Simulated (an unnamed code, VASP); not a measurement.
# Cross-check of AlGa8N9 (Al0.1Ga0.9N, wurtzite) between VASP and the unnamed code, part 2 of 2

Aim: how closely do two programs agree when they are given the same cell, functional and k mesh? The cell is invented: As first built, before any earlier steps moved the atoms or strained the cell (in the runner's words): 3x3x2 conventional cells of the GaN type (72 atoms: 36 N, 4 Al, 32 Ga); Ga/Al share their sites, the best of 600 random draws by like-pair counts in two shells; start lattice by linear mixing of the end members' cells; atoms moved at random by 0.02 A. It may not be a known or stable phase. Of the first pair: The structure shown is the start of the unnamed-code relaxation below; VASP solves that cell, so the two are compared at the walk's first step.

VASP 6.6.1 and the unnamed code.

So far: The structure; the unnamed code: relaxation, LDA.

## (3) VASP: single point, LDA, start cell, pair 1

Level of this step: LDA; plane waves and PAW (N, Al, Ga_d); invented cell (VASP).

The same cell, functional (in two slightly different forms) and mesh now go to VASP, with its own data sets.

Lines of VASP's logs that name or quote its potential files are left out.

INCAR

```
SYSTEM = AlGa8N9
PREC = Accurate
ENCUT = 520
EDIFF = 1E-06
NELM = 120
ISMEAR = 0
SIGMA = 0.01
LREAL = Auto
ALGO = Normal
GGA = CA
NBANDS = 360
LORBIT = 11
LWAVE = .FALSE.
LCHARG = .FALSE.
ISIF = 2
LASPH = .TRUE.
GGA_COMPAT = .FALSE.
EFERMI = MIDGAP
KPAR = 8
```

POSCAR

```
AlGa8N9
1.0
    9.5199000000      0.0000000000      0.0000000000
   -4.7599500000      8.2444800000      0.0000000000
    0.0000000000      0.0000000000     10.2950000000
N Al Ga
36 4 32
Direct
    0.1111643014      0.2218454044      0.1882467217
    0.2217586526      0.1095642175      0.4372899466
    0.1123050958      0.2236648036      0.6841185041
    0.2207418257      0.1108499263      0.9361826129
    0.1131713985      0.5561781944      0.1849247207
    0.2228256102      0.4417015991      0.4376784847
    0.1120569849      0.5568695661      0.6863525983
    0.2212055431      0.4450371643      0.9358523555
    0.1101253695      0.8901107165      0.1834191355
    0.2231670470      0.7751610775      0.4391355027
    0.1097490962      0.8875514283      0.6843224866
    0.2216457181      0.7734629716      0.9355220981
    0.4399452253      0.2163750776      0.1886644002
    0.5579054618      0.1115776859      0.4361826129
    0.4478737563      0.2223790949      0.6877610491
    0.5553090077      0.1097461574      0.9375716367
    0.4403809201      0.5556323746      0.1851287033
    0.5578180491      0.4445156032      0.4383389995
    0.4440350598      0.5574153858      0.6874307916
    0.5555413423      0.4453403975      0.9358523555
    0.4465712221      0.8857684172      0.1875182127
    0.5585327422      0.7811165774      0.4350752793
    0.4401807437      0.8873573591      0.6893831957
    0.5546970671      0.7778780469      0.9368916950
    0.7772424934      0.2212146794      0.1888683827
    0.8897755695      0.1162353478      0.4353181156
    0.7777564814      0.2225367761      0.6869256921
    0.8892074349      0.1148889924      0.9352501214
    0.7729582380      0.5586161893      0.1867217096
    0.8919155610      0.4472204433      0.4397863040
    0.7751553119      0.5522119042      0.6873725109
    0.8926802297      0.4479724616      0.9334239922
    0.7815735347      0.8934341523      0.1916172899
    0.8925608615      0.7764346569      0.4354929577
    0.7782095663      0.8897104487      0.6868285576
    0.8886373022      0.7791758850      0.9373093735
    0.2244989982      0.4481786601      0.7511704711
    0.4450904471      0.8943195932      0.5005536668
    0.5574798081      0.7765316915      0.7475764934
    0.8902998220      0.7759252251      0.7494317630
    0.1109662897      0.2239073902      0.0008159301
    0.2198328803      0.1088849752      0.2483438562
    0.1175808729      0.2241742354      0.4987275376
    0.2220866965      0.1106194690      0.7498105877
    0.1115682121      0.5549046150      0.9973190869
    0.2248375464      0.4492339117      0.2519378339
    0.1133387132      0.5563237463      0.5002914036
    0.1121776289      0.8908748642      0.0009033511
    0.2213047978      0.7769198300      0.2495386110
    0.1115555809      0.8901349752      0.4983292861
    0.2261702452      0.7811044481      0.7503836814
    0.4474126943      0.2199653586      0.9955512385
    0.5539773702      0.1108014089      0.2468285576
    0.4456901894      0.2194195389      0.4951918407
    0.5577411021      0.1084968367      0.7498591549
    0.4433371809      0.5515447912      0.9993977659
    0.5506041682      0.4438484901      0.2501408451
    0.4431164809      0.5556202453      0.4975910636
    0.5525172901      0.4452797508      0.7509470617
    0.4433668859      0.8865446941      0.9980864497
    0.5555813732      0.7776718483      0.2480135988
    0.7748029425      0.2230583372      0.0025157844
    0.8914707299      0.1105709517      0.2479553181
    0.7745246841      0.2167874748      0.4995046139
    0.8857501720      0.1090669151      0.7474890724
    0.7773085483      0.5507199969      0.9996697426
    0.8852446472      0.4421139963      0.2507916464
    0.7768191449      0.5536067769      0.5013404565
    0.8882740717      0.4446854138      0.7499368626
    0.7764412421      0.8887158438      0.9995628946
    0.8879678647      0.7759252251      0.2519086935
    0.7785599488      0.8878061442      0.5017289947
```

KPOINTS

```
Automatic mesh
0
Gamma
2 2 2
0 0 0
```

The projector-augmented-wave data sets are N, Al and Ga_d (LDA family, release 64).

Run with:

```sh
$ mpirun -np 8 vasp_std
```

Numbers of over 12 decimals in the logs are rounded to 6 here.

The program printed:

```text
[banner, memory and clock lines left out]
running    8 mpi-ranks, on    1 nodes
[...]
|                                                                             |
|           W    W    AA    RRRRR   N    N  II  N    N   GGGG   !!!           |
|           W    W   A  A   R    R  NN   N  II  NN   N  G    G  !!!           |
|           W    W  A    A  R    R  N N  N  II  N N  N  G       !!!           |
|           W WW W  AAAAAA  RRRRR   N  N N  II  N  N N  G  GGG   !            |
|           WW  WW  A    A  R   R   N   NN  II  N   NN  G    G                |
|           W    W  A    A  R    R  N    N  II  N    N   GGGG   !!!           |
|                                                                             |
|     For optimal performance we recommend to set                             |
|       NCORE = 2 up to number-of-cores-per-socket                            |
|     NCORE specifies how many cores store one orbital (NPAR=cpu/NCORE).      |
|     This setting can greatly improve the performance of VASP for DFT.       |
[...]
|     multi-core architectures or massively parallel machines. Do your        |
|     Unfortunately you need to use the default for GW and RPA                |
|     calculations (for HF NCORE is supported but not extensively tested      |
|     yet).                                                                   |
|                                                                             |

 LDA part: xc-table for (Slater(with rela. corr.)+CA(PZ))
 , standard interpolation
 POSCAR, INCAR and KPOINTS ok, starting setup
[...]
entering main loop
       N       E                     dE             d eps       ncg     rms          rms(c)
DAV:   1     0.114504266694E+05    0.11450E+05   -0.21158E+05  5768   0.305E+03
DAV:   2     0.250544816969E+04   -0.89450E+04   -0.85056E+04  5760   0.886E+02
DAV:   3    -0.151322156954E+03   -0.26568E+04   -0.24774E+04  6816   0.318E+02
DAV:   4    -0.540105431508E+03   -0.38878E+03   -0.37786E+03  6480   0.122E+02
[...]
DAV:  18    -0.510803622442E+03    0.14194E-04   -0.86978E-05  8520   0.828E-02    0.979E-03
DAV:  19    -0.510803629567E+03   -0.71247E-05   -0.87329E-05  7624   0.272E-02    0.821E-03
DAV:  20    -0.510803629586E+03   -0.19092E-07   -0.85265E-06  5208   0.153E-02
   1 F= -.51080363E+03 E0= -.51080363E+03  d E =0.000000E+00
```

From OUTCAR (step 3):

```text
 POSITION                                       TOTAL-FORCE (eV/Angst)
 -----------------------------------------------------------------------------------
      0.00230      1.82900      1.93800         0.135203      0.521842     -0.015275
      1.58960      0.90330      4.50190         0.330814      0.101071     -0.307249
      0.00450      1.84400      7.04300        -0.022441      0.668774      0.988550
      1.57380      0.91390      9.63800         0.296569      0.218328      0.337974
     -1.57000      4.58540      1.90380        -0.636694     -0.198927      0.411818
      0.01880      3.64160      4.50590        -0.095644      0.615372     -0.051620
     -1.58390      4.59110      7.06600         0.608175     -0.365771      0.739396
     -0.01250      3.66910      9.63460         0.408198     -0.160145     -0.487471
     -3.18850      7.33850      1.88830         0.275048     -0.456441      1.066108
     -1.56520      6.39080      4.52090         0.479293      1.019049     -0.110044
     -3.17990      7.31740      7.04510        -0.462848     -0.214803      0.873239
     -1.57160      6.37680      9.63120        -0.341365      0.785515      0.489769
      3.15830      1.78390      1.94230         0.114678      0.793732     -0.488132
      4.78010      0.91990      4.49050        -0.376312     -0.912452      0.133374
[...]
-----------------------------------------------------------------------------------
    total drift:                                0.009917      0.006819      0.059428

  FREE ENERGIE OF THE ION-ELECTRON SYSTEM (eV)
  ---------------------------------------------------
  free  energy   TOTEN  =      -510.8036295861 eV

  energy  without entropy=     -510.8036295861  energy(sigma->0) =     -510.80362959

[... 2 further parts left out ...]
[key lines of the parts left out:]
E-fermi :   6.3688
```

The run ends at a pressure of -3.23 GPa, with forces up to 2.0 eV/Å.

## (4) Differences

Known differences besides the potentials themselves: the two LDA forms differ slightly; fixed occupations in the unnamed code, narrow Gaussian smearing in VASP; the cutoff is 420 eV in the unnamed code and 520 eV in VASP (PREC = Accurate, projectors in real space); VASP's log shows a relativistic correction to its local exchange, the unnamed code's none. Total energies have different zeros and are not compared.

Forces on 7 of the 72 atoms, those with the largest forces and the largest differences (eV/Å; atoms numbered as in POSCAR):

```tsv
atom	unnamed code x, y, z	VASP x, y, z
N3	-0.019, 0.637, 0.966	-0.022, 0.669, 0.989
N9	0.274, -0.448, 1.051	0.275, -0.456, 1.066
N22	-0.827, -0.016, 0.875	-0.859, -0.002, 0.894
N23	1.672, 0.050, -0.923	1.714, 0.036, -0.951
N31	-0.131, 1.078, 0.567	-0.136, 1.110, 0.582
N32	-0.377, -0.654, 0.963	-0.376, -0.665, 0.971
N35	0.113, -1.098, 0.738	0.119, -1.136, 0.765
```

The forces differ by 11 meV/Å r.m.s., which is 2.3 % of the r.m.s. force of 0.485 eV/Å (both taken over all components).

## (5) the unnamed code: relaxation, LDA

This run makes the geometry at which the two programs are then compared. The cell compared in this pair holds 789.00 Å³, against 808.02 Å³ for the pair before.

The structure compared here is the end of the unnamed-code relaxation.

This is the run of step 2 again, met here at its other cell.

## (6) VASP: single point, LDA, relaxed cell, pair 2

The same cell, functional (in two slightly different forms) and mesh now go to VASP, with its own data sets.

INCAR: that of step 3 with these lines changed.

```diff
@@ -2,3 +2,3 @@
 PREC = Accurate
-ENCUT = 520
+ENCUT = 600
 EDIFF = 1E-06
```

POSCAR

```
AlGa8N9
1.0
    9.4329270000      0.0005250000      0.0002930000
   -4.7160080000      8.1686900000     -0.0000700000
    0.0003170000      0.0000960000     10.2391640000
N Al Ga
36 4 32
Direct
    0.1112700000      0.2223700000      0.1868500000
    0.2219400000      0.1108000000      0.4377800000
    0.1134400000      0.2267000000      0.6889200000
    0.2223900000      0.1109400000      0.9374900000
    0.1115400000      0.5557000000      0.1870600000
    0.2225800000      0.4444100000      0.4372400000
    0.1134500000      0.5530100000      0.6886400000
    0.2223000000      0.4443300000      0.9326900000
    0.1110500000      0.8883700000      0.1871700000
    0.2269300000      0.7800000000      0.4395100000
    0.1066700000      0.8863700000      0.6889400000
    0.2226700000      0.7778600000      0.9365200000
    0.4447200000      0.2220700000      0.1879900000
    0.5531100000      0.1060200000      0.4390700000
    0.4446500000      0.2222900000      0.6874600000
    0.5554800000      0.1107000000      0.9368000000
    0.4446100000      0.5560200000      0.1862800000
    0.5555000000      0.4448500000      0.4381500000
    0.4420800000      0.5577800000      0.6902200000
    0.5555800000      0.4442800000      0.9374300000
    0.4446200000      0.8884800000      0.1866800000
    0.5534500000      0.7798700000      0.4391000000
    0.4468900000      0.8864100000      0.6840200000
    0.5554800000      0.7779100000      0.9317500000
    0.7776000000      0.2219300000      0.1879300000
    0.8889600000      0.1104000000      0.4379800000
    0.7780400000      0.2221800000      0.6873000000
    0.8889000000      0.1109500000      0.9373600000
    0.7779400000      0.5557400000      0.1869500000
    0.8891500000      0.4446100000      0.4378500000
    0.7801500000      0.5599700000      0.6889700000
    0.8889800000      0.4442700000      0.9375000000
    0.7772800000      0.8882500000      0.1863400000
    0.8888600000      0.7779400000      0.4375000000
    0.7755100000      0.8840300000      0.6903500000
    0.8890800000      0.7777500000      0.9327800000
    0.2229900000      0.4448800000      0.7483700000
    0.4446900000      0.8886000000      0.4993800000
    0.5553200000      0.7775000000      0.7472100000
    0.8884500000      0.7778100000      0.7485100000
    0.1116100000      0.2229900000      0.9981000000
    0.2219900000      0.1108500000      0.2489900000
    0.1113500000      0.2224200000      0.4999500000
    0.2216600000      0.1108700000      0.7490200000
    0.1118400000      0.5553100000      0.9980500000
    0.2226000000      0.4445000000      0.2488800000
    0.1119500000      0.5559200000      0.4998000000
    0.1105100000      0.8881500000      0.9981500000
    0.2227000000      0.7778000000      0.2498300000
    0.1114000000      0.8884900000      0.4998600000
    0.2232100000      0.7774800000      0.7478200000
    0.4446800000      0.2219900000      0.9991300000
    0.5553000000      0.1102900000      0.2499000000
    0.4445900000      0.2215100000      0.4989800000
    0.5552000000      0.1094800000      0.7481600000
    0.4442300000      0.5562700000      0.9970900000
    0.5556400000      0.4448600000      0.2489700000
    0.4443000000      0.5563400000      0.5006700000
    0.5556100000      0.4456700000      0.7489200000
    0.4449600000      0.8882600000      0.9980800000
    0.5555500000      0.7776900000      0.2498100000
    0.7776000000      0.2219400000      0.9990800000
    0.8889500000      0.1105200000      0.2489300000
    0.7771300000      0.2214500000      0.4989400000
    0.8890000000      0.1102000000      0.7488500000
    0.7783000000      0.5563300000      0.9981700000
    0.8891300000      0.4446500000      0.2489500000
    0.7780200000      0.5558300000      0.5000600000
    0.8896300000      0.4449900000      0.7489500000
    0.7770300000      0.8877300000      0.9971400000
    0.8887800000      0.7777700000      0.2489900000
    0.7769400000      0.8882200000      0.5006900000
```

KPOINTS is that of step 3.

Run with:

```sh
$ mpirun -np 8 vasp_std
```

The program printed:

```text
[banner, memory and clock lines left out]
running    8 mpi-ranks, on    1 nodes
[...]
[... a notice as in an earlier step ...]

|                                                                             |
|           W    W    AA    RRRRR   N    N  II  N    N   GGGG   !!!           |
|           W    W   A  A   R    R  NN   N  II  NN   N  G    G  !!!           |
|           W    W  A    A  R    R  N N  N  II  N N  N  G       !!!           |
|           W WW W  AAAAAA  RRRRR   N  N N  II  N  N N  G  GGG   !            |
|           WW  WW  A    A  R   R   N   NN  II  N   NN  G    G                |
|           W    W  A    A  R    R  N    N  II  N    N   GGGG   !!!           |
|                                                                             |
|     Inconsistent Bravais lattice types found for crystalline and            |
|     reciprocal lattice:                                                     |
|                                                                             |
[...]
|                                                                             |
|     Suggested SOLUTIONS:                                                    |
|      ) Refine the lattice parameters of your structure,                     |
|      ) and/or try changing SYMPREC.                                         |
|                                                                             |

 LDA part: xc-table for (Slater(with rela. corr.)+CA(PZ))
 , standard interpolation
 POSCAR, INCAR and KPOINTS ok, starting setup
[...]
entering main loop
       N       E                     dE             d eps       ncg     rms          rms(c)
DAV:   1     0.125460526532E+05    0.12546E+05   -0.22671E+05  5776   0.336E+03
DAV:   2     0.279782588291E+04   -0.97482E+04   -0.92462E+04  5760   0.984E+02
DAV:   3    -0.945444877583E+02   -0.28924E+04   -0.27005E+04  6840   0.346E+02
DAV:   4    -0.535455397810E+03   -0.44091E+03   -0.42873E+03  6192   0.133E+02
[...]
DAV:  17    -0.512068997154E+03    0.56036E-05   -0.64806E-05 10632   0.453E-02    0.541E-03
DAV:  18    -0.512068999077E+03   -0.19238E-05   -0.24200E-05  6488   0.284E-02    0.478E-03
DAV:  19    -0.512068998984E+03    0.93132E-07   -0.25554E-06  4264   0.145E-02
   1 F= -.51206900E+03 E0= -.51206900E+03  d E =0.000000E+00
```

OUTCAR, selected parts (step 6):

```text
 POSITION                                       TOTAL-FORCE (eV/Angst)
 -----------------------------------------------------------------------------------
      0.00096      1.81655      1.91320        -0.000695      0.000831     -0.001704
      1.57115      0.90525      4.48256        -0.000113      0.000058     -0.002032
      0.00117      1.85197      7.05398         0.000085      0.026905      0.006088
      1.57489      0.90644      9.59917         0.000714     -0.000052      0.000214
     -1.56848      4.53942      1.91533        -0.000155     -0.000462     -0.001610
      0.00388      3.63041      4.47701        -0.000359      0.000485     -0.000916
     -1.53762      4.51749      7.05109         0.022803     -0.014060      0.005911
      0.00177      3.62980      9.55000         0.000336      0.000085     -0.027797
     -3.14197      7.25690      1.91643        -0.000094     -0.000361     -0.001249
     -1.53773      6.37174      4.50023         0.023173      0.013400      0.006735
     -3.17370      7.24060      7.05414        -0.022749     -0.013717      0.008565
     -1.56767      6.35430      9.58919        -0.000552      0.001109     -0.001996
      3.14779      1.81427      1.92498        -0.000528     -0.000172     -0.001000
      4.71759      0.86638      4.49586        -0.000315     -0.026678      0.006743
[...]
-----------------------------------------------------------------------------------
    total drift:                                0.007595      0.003338     -0.001973

  FREE ENERGIE OF THE ION-ELECTRON SYSTEM (eV)
  ---------------------------------------------------
  free  energy   TOTEN  =      -512.0689989844 eV

  energy  without entropy=     -512.0689989844  energy(sigma->0) =     -512.06899898
```

The run ends at a pressure of 0.94 GPa, with forces up to 0.033 eV/Å.

## (7) Comparison

What differs besides the data sets and the points named for the pairs above, as far as they apply: the cutoff is 420 eV in the unnamed code and 600 eV in VASP (PREC = Accurate, projectors in real space). Total energies have different zeros and are not compared.

The two programs side by side:

```tsv
quantity	unnamed code	VASP	difference
pressure (GPa)	0.00	0.94	-0.94
gap on the k mesh (eV)	2.349	2.364	-0.015
```

The largest component of a force difference here is 28 meV/Å. A gap on the mesh is an upper bound, since the band edges may lie between its points.

## (8) Summary of results

| Quantity | Value |
| --- | --- |
| r.m.s. force difference (single point, LDA, start cell, pair 1) | 2.3 % of the r.m.s. force |
| difference in gap on the k mesh (single point, LDA, relaxed cell, pair 2) | -0.015 eV |
| r.m.s. force difference (single point, LDA, relaxed cell, pair 2) | 6.9 meV/Å |
| difference in pressure (single point, LDA, relaxed cell, pair 2) | -0.94 GPa |

What this shows: The difference in pressure is -0.94 GPa (single point, LDA, relaxed cell, pair 2), within the 1 GPa picked in this series as the mark of a large difference. How closely two codes agree says nothing of how well the functional describes the real material.

[Lines on the potential files, build, host, timing and source positions are cut from VASP's logs without a mark.]

[Logs are printed without paths, hosts, clocks, repeated set-up lines and the standing remarks that a program may print on its own settings, such as how far it seeks lower states.]

[Hosts, paths, dates, database ids (printed as entryN), source tags and the programs' standing remarks are cut or masked in the printed files.]

[VASP runs that did not converge can be left out without a line of their own.]
